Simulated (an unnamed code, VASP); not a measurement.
# CaRhO3 in two plane-wave programs, part 2 of 2

Aim: how closely do two programs agree when they are given the same cell, functional and k mesh?

VASP 6.6.1 and the unnamed code.

So far. Step 2 (unnamed code: single point, PBE, DFT+U): The run ends at a pressure of 4.47 GPa, with forces up to 0.25 eV/Å.

## (3) VASP: single point, PBE, DFT+U

Level of this step: PBE, DFT+U (Rh d 2 eV), spin-polarised from an antiferromagnetic start; plane waves and PAW (Ca_sv, Rh_pv, O) (VASP).

The same cell, functional, mesh and smearing now go to VASP, with its own data sets and cutoff.

Lines of VASP's logs that name or quote its potential files are left out.

INCAR reads:

```
SYSTEM = CaRhO3
PREC = Normal
ENCUT = 480
EDIFF = 1E-06
NELM = 150
ISMEAR = -1
SIGMA = 0.05
LREAL = Auto
ALGO = Normal
GGA = PE
NBANDS = 106
ISPIN = 2
MAGMOM = 0 0 0 0 1 -1 1 -1 0 0 0 0 0 0 0 0 0 0 0 0
LDAU = .TRUE.
LDAUTYPE = 2
LDAUL = -1 2 -1
LDAUU = 0 2 0
LDAUJ = 0 0 0
LDAUPRINT = 1
LASPH = .TRUE.
LMAXMIX = 4
LORBIT = 11
LWAVE = .FALSE.
LCHARG = .FALSE.
KPAR = 4
AMIX = 0.2
BMIX = 1E-04
AMIX_MAG = 0.8
BMIX_MAG = 1E-04
```

POSCAR reads:

```
CaRhO3
1.0
    3.1131418206     -9.8019218718      0.0000000000
    3.1131418206      0.0000000000      0.0000000000
    1.5565709103     -4.9009609359      7.2975860801
Ca Rh O
4 4 12
Direct
    0.1248370300      0.2501629700      0.2500000000
    0.6248370300      0.2501629700      0.2500000000
    0.3751629700      0.7498370300      0.7500000000
    0.8751629700      0.7498370300      0.7500000000
    0.7500000000      0.0000000000      0.5000000000
    0.2500000000      0.0000000000      0.5000000000
    0.0000000000      0.0000000000      0.0000000000
    0.5000000000      0.0000000000      0.0000000000
    0.4505089500      0.9244910500      0.2500000000
    0.9505089500      0.9244910500      0.2500000000
    0.0494910500      0.0755089500      0.7500000000
    0.5494910500      0.0755089500      0.7500000000
    0.6495091250      0.6265886700      0.4478044100
    0.1495091250      0.6265886700      0.4478044100
    0.8504908750      0.3734113300      0.5521955900
    0.3504908750      0.3734113300      0.5521955900
    0.8473135350      0.6265886700      0.0521955900
    0.3473135350      0.6265886700      0.0521955900
    0.6526864650      0.3734113300      0.9478044100
    0.1526864650      0.3734113300      0.9478044100
```

KPOINTS reads:

```
Automatic mesh
0
Gamma
8 8 8
0 0 0
```

Potentials, in the order of the species: Ca_sv, Rh_pv and O (PBE family, release 64).

Run with:

```console
mpirun -np 4 vasp_std
```

Numbers of over 12 decimals in the logs are rounded to 6 here.

The program printed:

```text
[banner, memory and clock lines left out]
running    4 mpi-ranks, on    1 nodes
 distrk:  each k-point on    1 cores,    4 groups
 distr:  one band on    1 cores,    1 groups

 POSCAR found type information on POSCAR CaRhO
 POSCAR found :  3 types and      20 ions
 LDA part: xc-table for (Slater+PW92), standard interpolation
 POSCAR, INCAR and KPOINTS ok, starting setup
 FFT: planning ... GRIDC
 FFT: planning ... GRID_SOFT
 FFT: planning ... GRID
 WAVECAR not read
 entering main loop
       N       E                     dE             d eps       ncg     rms          rms(c)
DAV:   1     0.203802503758E+04    0.20380E+04   -0.92254E+04 41224   0.163E+03
DAV:   2     0.628161824359E+02   -0.19752E+04   -0.18825E+04 42588   0.512E+02
DAV:   3    -0.142805820026E+03   -0.20562E+03   -0.20199E+03 52572   0.156E+02
DAV:   4    -0.150217462689E+03   -0.74116E+01   -0.73771E+01 55048   0.280E+01
DAV:   5    -0.150637961655E+03   -0.42050E+00   -0.42017E+00 68440   0.501E+00    0.618E+01
DAV:   6    -0.122667840500E+03    0.27970E+02   -0.65344E+01 45248   0.353E+01    0.299E+01
DAV:   7    -0.123213426263E+03   -0.54559E+00   -0.10648E+01 44652   0.104E+01    0.274E+01
DAV:   8    -0.123306756433E+03   -0.93330E-01   -0.49415E-01 60096   0.264E+00    0.211E+01
DAV:   9    -0.123519922439E+03   -0.21317E+00   -0.28424E-01 45824   0.271E+00    0.890E+00
DAV:  10    -0.123551913761E+03   -0.31991E-01   -0.16517E-01 44216   0.219E+00    0.200E+00
DAV:  11    -0.123555490173E+03   -0.35764E-02   -0.26062E-02 47136   0.690E-01    0.119E+00
DAV:  12    -0.123556679380E+03   -0.11892E-02   -0.50174E-03 47216   0.280E-01    0.484E-01
DAV:  13    -0.123556492365E+03    0.18701E-03   -0.32897E-03 46128   0.263E-01    0.199E-01
DAV:  14    -0.123556608405E+03   -0.11604E-03   -0.79605E-04 46064   0.110E-01    0.126E-01
DAV:  15    -0.123556640556E+03   -0.32152E-04   -0.33522E-04 48104   0.731E-02    0.853E-02
DAV:  16    -0.123556668036E+03   -0.27480E-04   -0.81435E-05 46904   0.344E-02    0.552E-02
DAV:  17    -0.123556668496E+03   -0.46019E-06   -0.29948E-05 45840   0.249E-02    0.323E-02
DAV:  18    -0.123556670064E+03   -0.15674E-05   -0.95108E-06 44736   0.138E-02    0.164E-02
DAV:  19    -0.123556670155E+03   -0.91437E-07   -0.13315E-06 26296   0.499E-03
   1 F= -.12355667E+03 E0= -.12352774E+03  d E =-.578532E-01  mag=     0.0000
```

OUTCAR, selected parts (step 3):

```text
ion  position               nearest neighbor table
   1  0.125  0.250  0.250-  10 2.31  10 2.31  18 2.44  18 2.44  14 2.44  14 2.44  20 2.51  15 2.51
                             8 3.06   6 3.06
   2  0.625  0.250  0.250-   9 2.31   9 2.31  17 2.44  17 2.44  13 2.44  13 2.44  19 2.51  16 2.51
                             7 3.06   5 3.06
   3  0.375  0.750  0.750-  12 2.31  12 2.31  20 2.44  20 2.44  16 2.44  16 2.44  18 2.51  13 2.51
                             6 3.06   7 3.06
   4  0.875  0.750  0.750-  11 2.31  11 2.31  19 2.44  19 2.44  15 2.44  15 2.44  17 2.51  14 2.51
                             5 3.06   8 3.06
   5  0.750  0.000  0.500-  10 1.97  12 1.97  13 2.03  13 2.03  15 2.03  15 2.03   4 3.06   2 3.06

  LATTYP: Found a body centered orthorhombic cell.
 ALAT       =     3.1131418206
 B/A-ratio  =     3.1485625894
 C/A-ratio  =     4.6882451881

 Subroutine GETGRP returns: Found  8 space group operations
 (whereof  4 operations were pure point group operations)

The static configuration has the point symmetry C_2h.
 The point group associated with its full space group is D_2h.

 Found     95 irreducible k-points:

   k-points           NKPTS =     95   k-points in BZ     NKDIM =     95   number of bands    NBANDS=    106

   dimension x,y,z NGX =    56 NGY =   18 NGZ =   48
   dimension x,y,z NGXF=   112 NGYF=   36 NGZF=   96

   ENCUT  =  480.0 eV  35.28 Ry    5.94 a.u.  18.37  5.56 15.95*2*pi/ulx,y,z

   NELECT =     172.0000    total number of electrons

 k-points in reciprocal lattice and weights: Automatic mesh
   0.00000000  0.00000000  0.00000000       0.002
   0.12500000  0.00000000  0.00000000       0.008
   0.25000000  0.00000000  0.00000000       0.008
   0.37500000  0.00000000  0.00000000       0.008
   0.50000000  0.00000000  0.00000000       0.004
   0.00000000  0.12500000  0.00000000       0.008
   0.12500000  0.12500000  0.00000000       0.008
   0.25000000  0.12500000  0.00000000       0.016
   0.37500000  0.12500000  0.00000000       0.016
[...]
0.37500000 -0.12500000  0.12500000       0.016
[...]
k-point     2 :       0.1250    0.0000    0.0000
  band No.  band energies     occupation
    ...
     81       4.1666      1.00000
     82       4.5719      1.00000
     83       4.9125      0.99991
     84       5.0128      0.99932
     85       5.0879      0.99697
     86       5.4130      0.33006
     87       5.4726      0.12998
     88       5.8903      0.00004
     89       7.6207      0.00000
     90       8.0969      0.00000
    ...

 k-point     3 :       0.2500    0.0000    0.0000
  band No.  band energies     occupation
    ...
     81       4.1299      1.00000
     82       4.4577      1.00000
     83       4.9986      0.99949
     84       5.0360      0.99892
     85       5.1643      0.98614
     86       5.4447      0.20727
     87       5.4858      0.10304
     88       5.8825      0.00004
     89       7.5945      0.00000
     90       7.9121      0.00000
    ...

 k-point     4 :       0.3750    0.0000    0.0000
  band No.  band energies     occupation
    ...
     81       4.1038      1.00000
     82       4.3275      1.00000
     83       5.0443      0.99873
     84       5.0807      0.99737
     85       5.2287      0.95155
     86       5.4810      0.11215
     87       5.4989      0.08120
     88       5.8730      0.00005
     89       7.5764      0.00000
     90       7.7664      0.00000
    ...

 k-point     5 :       0.5000    0.0000    0.0000
  band No.  band energies     occupation
    ...
     81       4.1071      1.00000
     82       4.2419      1.00000
     83       5.0538      0.99846
     84       5.1047      0.99576
     85       5.2535      0.92286
     86       5.4968      0.08438
     87       5.5052      0.07223
     88       5.8685      0.00005
     89       7.5761      0.00000
     90       7.7043      0.00000
    ...

 k-point     6 :       0.0000    0.1250    0.0000
  band No.  band energies     occupation
    ...
     83       4.7757      0.99999
     84       4.8892      0.99994
     85       5.1684      0.98499
     86       5.2931      0.84422
     87       5.3471      0.64802
     88       5.8723      0.00005
     89       7.5910      0.00000
     90       8.0225      0.00000
     91       8.0916      0.00000
     92       8.2003      0.00000
    ...

 spin component 2
 k-point     1 :       0.0000    0.0000    0.0000
  band No.  band energies     occupation
    ...
     81       4.1945      1.00000
     82       4.6229      1.00000
     83       4.8673      0.99996
     84       5.0037      0.99943
     85       5.0489      0.99860
     86       5.4014      0.38324
     87       5.4670      0.14329
     88       5.8930      0.00003
     89       7.6327      0.00000
     90       8.1924      0.00000
    ...

  Total        6.3165181      6.1779657      4.3880008      0.0000000      0.0000000      0.0000000
  in kB       45.4463449     44.4494819     31.5709693      0.0000000      0.0000000      0.0000000
  external PRESSURE =      40.4889320 kB  Pullay stress =       0.0000000 kB

  energy-cutoff  :      480.00
  volume of cell :      222.68
      direct lattice vectors                 reciprocal lattice vectors
     3.113141821 -9.801921872  0.000000000     0.000000000 -0.102020809 -0.068515807
     3.113141821  0.000000000  0.000000000     0.321218903  0.102020809  0.000000000
     1.556570910 -4.900960936  7.297586080     0.000000000  0.000000000  0.137031614

 POSITION                                       TOTAL-FORCE (eV/Angst)
 -----------------------------------------------------------------------------------
      1.55657     -2.44888      1.82440        -0.000000     -0.033032      0.000000
      3.11314     -7.34984      1.82440        -0.000000     -0.033032      0.000000
      4.66971     -7.35304      5.47319        -0.000000     -0.016799      0.000000
      6.22628    -12.25400      5.47319        -0.000000     -0.016799      0.000000
      3.11314     -9.80192      3.64879        -0.000000      0.023737     -0.011322
      1.55657     -4.90096      3.64879        -0.000000      0.023737     -0.011322
      0.00000      0.00000      0.00000         0.000000      0.023737      0.011322
      1.55657     -4.90096      0.00000         0.000000      0.023737      0.011322
      4.66971     -5.64109      1.82440        -0.000000     -0.014517      0.000000
      6.22628    -10.54205      1.82440        -0.000000     -0.014517      0.000000
      1.55657     -4.16083      5.47319         0.000000      0.110047      0.000000
      3.11314     -9.06179      5.47319         0.000000      0.110047      0.000000
      4.66971     -8.56111      3.26789        -0.000000      0.148232     -0.061741
      3.11314     -3.66015      3.26789        -0.000000      0.148232     -0.061741
      4.66971    -11.04273      4.02969        -0.000000     -0.194819     -0.016088
      3.11314     -6.14177      4.02969        -0.000000     -0.194819     -0.016088
      4.66971     -8.56111      0.38090         0.000000      0.148232      0.061741
      3.11314     -3.66015      0.38090         0.000000      0.148232      0.061741
      4.66971    -11.04273      6.91668         0.000000     -0.194819      0.016088
      3.11314     -6.14177      6.91668         0.000000     -0.194819      0.016088
 -----------------------------------------------------------------------------------
    total drift:                                0.000005     -0.000107     -0.000002

  FREE ENERGIE OF THE ION-ELECTRON SYSTEM (eV)
  ---------------------------------------------------
  free  energy   TOTEN  =      -123.5566701553 eV

  energy  without entropy=     -123.4988169642  energy(sigma->0) =     -123.52774356

 total charge
# of ion       s       p       d       tot
------------------------------------------
    1        2.032   5.874   0.290   8.197
    2        2.032   5.874   0.290   8.197
    3        2.032   5.874   0.291   8.197
    4        2.032   5.874   0.291   8.197
    5        0.378   6.385   6.908  13.670
    6        0.378   6.385   6.908  13.670
    7        0.378   6.385   6.908  13.670
    8        0.378   6.385   6.908  13.670
    9        1.569   3.447   0.000   5.016
   10        1.569   3.447   0.000   5.016
   11        1.568   3.453   0.000   5.020
   12        1.568   3.453   0.000   5.020
   13        1.567   3.419   0.000   4.985
   14        1.567   3.419   0.000   4.985
   15        1.567   3.421   0.000   4.987
   16        1.567   3.421   0.000   4.987
   17        1.567   3.419   0.000   4.985
   18        1.567   3.419   0.000   4.985
   19        1.567   3.421   0.000   4.987
   20        1.567   3.421   0.000   4.987
--------------------------------------------------
tot         28.445  90.192  28.796 147.432

 magnetization (x)
# of ion       s       p       d       tot
------------------------------------------
    1        0.003   0.003   0.004   0.009
    2       -0.003  -0.003  -0.004  -0.009
    3        0.000   0.000   0.000   0.000
    4        0.000   0.000   0.000   0.000
    5        0.002   0.002   0.549   0.553
    6       -0.002  -0.002  -0.549  -0.553
    7        0.002   0.002   0.549   0.553
    8       -0.002  -0.002  -0.549  -0.553
    9       -0.003  -0.152   0.000  -0.155
   10        0.003   0.152   0.000   0.155
   11        0.000   0.000   0.000   0.000
   12        0.000   0.000   0.000   0.000
   13        0.001   0.092   0.000   0.094
   14       -0.001  -0.092   0.000  -0.094
   15        0.001   0.072   0.000   0.073
   16       -0.001  -0.072   0.000  -0.073
   17        0.001   0.092   0.000   0.094
   18       -0.001  -0.092   0.000  -0.094
   19       -0.001  -0.072   0.000  -0.073
   20        0.001   0.072   0.000   0.073
--------------------------------------------------
tot          0.000   0.000   0.000   0.000
```

The run ends at a pressure of 4.05 GPa, with forces up to 0.20 eV/Å.

## (4) Side by side

Known differences besides the PAW data sets themselves: U acts on the PAW sphere in VASP and on atomic orbitals in the unnamed code, so only states and trends compare; the data sets hold 180 valence electrons in the unnamed code (default PAW (the set named soft_2) files) and 172 in VASP; the cutoff is 420 eV in the unnamed code and 480 eV in VASP (PREC = Normal, projectors in real space); site moments are counted in spheres of each program's own size. Total energies have different zeros and are not compared.

Compared:

```
          quantity  unnamed  VASP  difference
    pressure (GPa)    4.47   4.05       +0.42
moment on Rh8 (μB)   -0.42  -0.55       +0.13
moment on Rh7 (μB)    0.42   0.55       -0.13
moment on Rh6 (μB)   -0.42  -0.55       +0.13
moment on Rh5 (μB)    0.42   0.55       -0.13
moment on O10 (μB)    0.17   0.15       +0.02
 moment on O9 (μB)   -0.17  -0.15       -0.02
moment on O13 (μB)    0.11   0.09       +0.01
moment on O14 (μB)   -0.11  -0.09       -0.01
```

Forces on 10 of the 20 atoms, picked by the larger force of the two programs (eV/Å; atoms numbered as in POSCAR):

```
atom        unnamed x, y, z           VASP x, y, z
 O11    0.000, 0.193, 0.000    0.000, 0.110, 0.000
 O12    0.000, 0.193, 0.000    0.000, 0.110, 0.000
 O13   0.000, 0.207, -0.102   0.000, 0.148, -0.062
 O14   0.000, 0.207, -0.102   0.000, 0.148, -0.062
 O15   0.000, -0.249, 0.025  0.000, -0.195, -0.016
 O16   0.000, -0.249, 0.025  0.000, -0.195, -0.016
 O17    0.000, 0.207, 0.102    0.000, 0.148, 0.062
 O18    0.000, 0.207, 0.102    0.000, 0.148, 0.062
 O19  0.000, -0.249, -0.025   0.000, -0.195, 0.016
 O20  0.000, -0.249, -0.025   0.000, -0.195, 0.016
```

The forces differ by 33 meV/Å r.m.s., which is 47.8 % of the r.m.s. force of 0.07 eV/Å (both taken over all components). The unnamed code's pressure holds a Pulay correction of 0.70 GPa; VASP's holds none.

## (5) Results

```json
{
 "difference in moment on Rh8 (single point, PBE, DFT+U)": "0.13 μB"
}
```

The difference in moment on Rh8 is 0.13 μB (single point, PBE, DFT+U). How closely two codes agree says nothing of how well the functional describes the real material.

[Lines on the potential files, build, host, timing and source positions are cut from VASP's logs without a mark.]

[Logs are printed without paths, hosts, clocks, repeated set-up lines and the standing remarks that a program may print on its own settings, such as how far it seeks lower states.]

[Hosts, paths, dates, database ids (printed as entryN), source tags and the programs' standing remarks are cut or masked in the printed files.]
